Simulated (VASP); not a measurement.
A run of VASP 6.6.1:

The input INCAR:

```
SYSTEM = Be2Ag
ALGO = Normal
EDIFF = 1E-7
EDIFFG = -0.04
ENCUT = 600
GGA = PE
IBRION = 2
ISIF = 3
ISMEAR = 0
LASPH = .TRUE.
LCHARG = .FALSE.
LREAL = .FALSE.
LWAVE = .FALSE.
NELM = 100
NSW = 60
PREC = Accurate
SIGMA = 0.1
```

KPOINTS

```
k-points
0
G
  6 6 6
  0 0 0
```

File POSCAR:

```
Be2Ag
1.0
    0.0000000000      3.1435000000      3.1435000000
    3.1435000000      0.0000000000      3.1435000000
    3.1435000000      3.1435000000      0.0000000000
Be Ag
4 2
Direct
    0.1250000000      0.1250000000      0.1250000000
    0.6250000000      0.1250000000      0.1250000000
    0.1250000000      0.1250000000      0.6250000000
    0.1250000000      0.6250000000      0.1250000000
    0.5000000000      0.5000000000      0.5000000000
    0.7500000000      0.7500000000      0.7500000000
```

Potentials or basis: VASP PAW PBE potentials, release 64 (Be, Ag).

Command:

```sh
$ cat potpaw_PBE.64/Be/POTCAR potpaw_PBE.64/Ag/POTCAR > POTCAR
$ mpirun -np 1 vasp_std > vasp.out
```

Hardware: 1 thread of Intel(R) Xeon(R) 6975P-C (Granite Rapids) (shared host).

Q: Estimate the wall time of this run.

A: Wall time 27 s on 1 thread of Intel(R) Xeon(R) 6975P-C (Granite Rapids) (shared host), peak memory 0.22 GiB. Counts: scf iterations 35, k points 16, ion steps 3.
